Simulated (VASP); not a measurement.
Calculation: LDA (Ceperley-Alder, Perdew-Zunger), VASP's LDA PAW potentials (set 64) (plane waves; VASP). For the first row: Run with 520 eV cut-off, 10×10×10 Γ-centred mesh, first-order Methfessel-Paxton smearing of 0.10 eV, potentials Rb_sv.

| system | energy (eV/atom) |
|---|---|
| Rb (bcc) | -1.0551 |
| Rb atom | -0.1403 |

Atoms are spin-polarised in a large box without symmetry, with the spin fixed by Hund's rule (one unpaired 5s electron for Rb); no zero-point energy is added.

### Question
Work out from the two energies in the table: what is the LDA cohesive energy per atom of bcc Rb?

### Answer
The references average (1×(-0.1403))/1 = -0.1403 eV, so the cohesive energy is -0.1403 − (-1.0551) = 0.915 eV/atom. Measured: 0.860 eV/atom at 0 K (as given by Daniel Mejia-Rodriguez et al., Physical Review B (2018), arXiv:1807.09216; static lattice: zero-point vibration energy added).

The crystal is elemental Rb in the bcc structure.
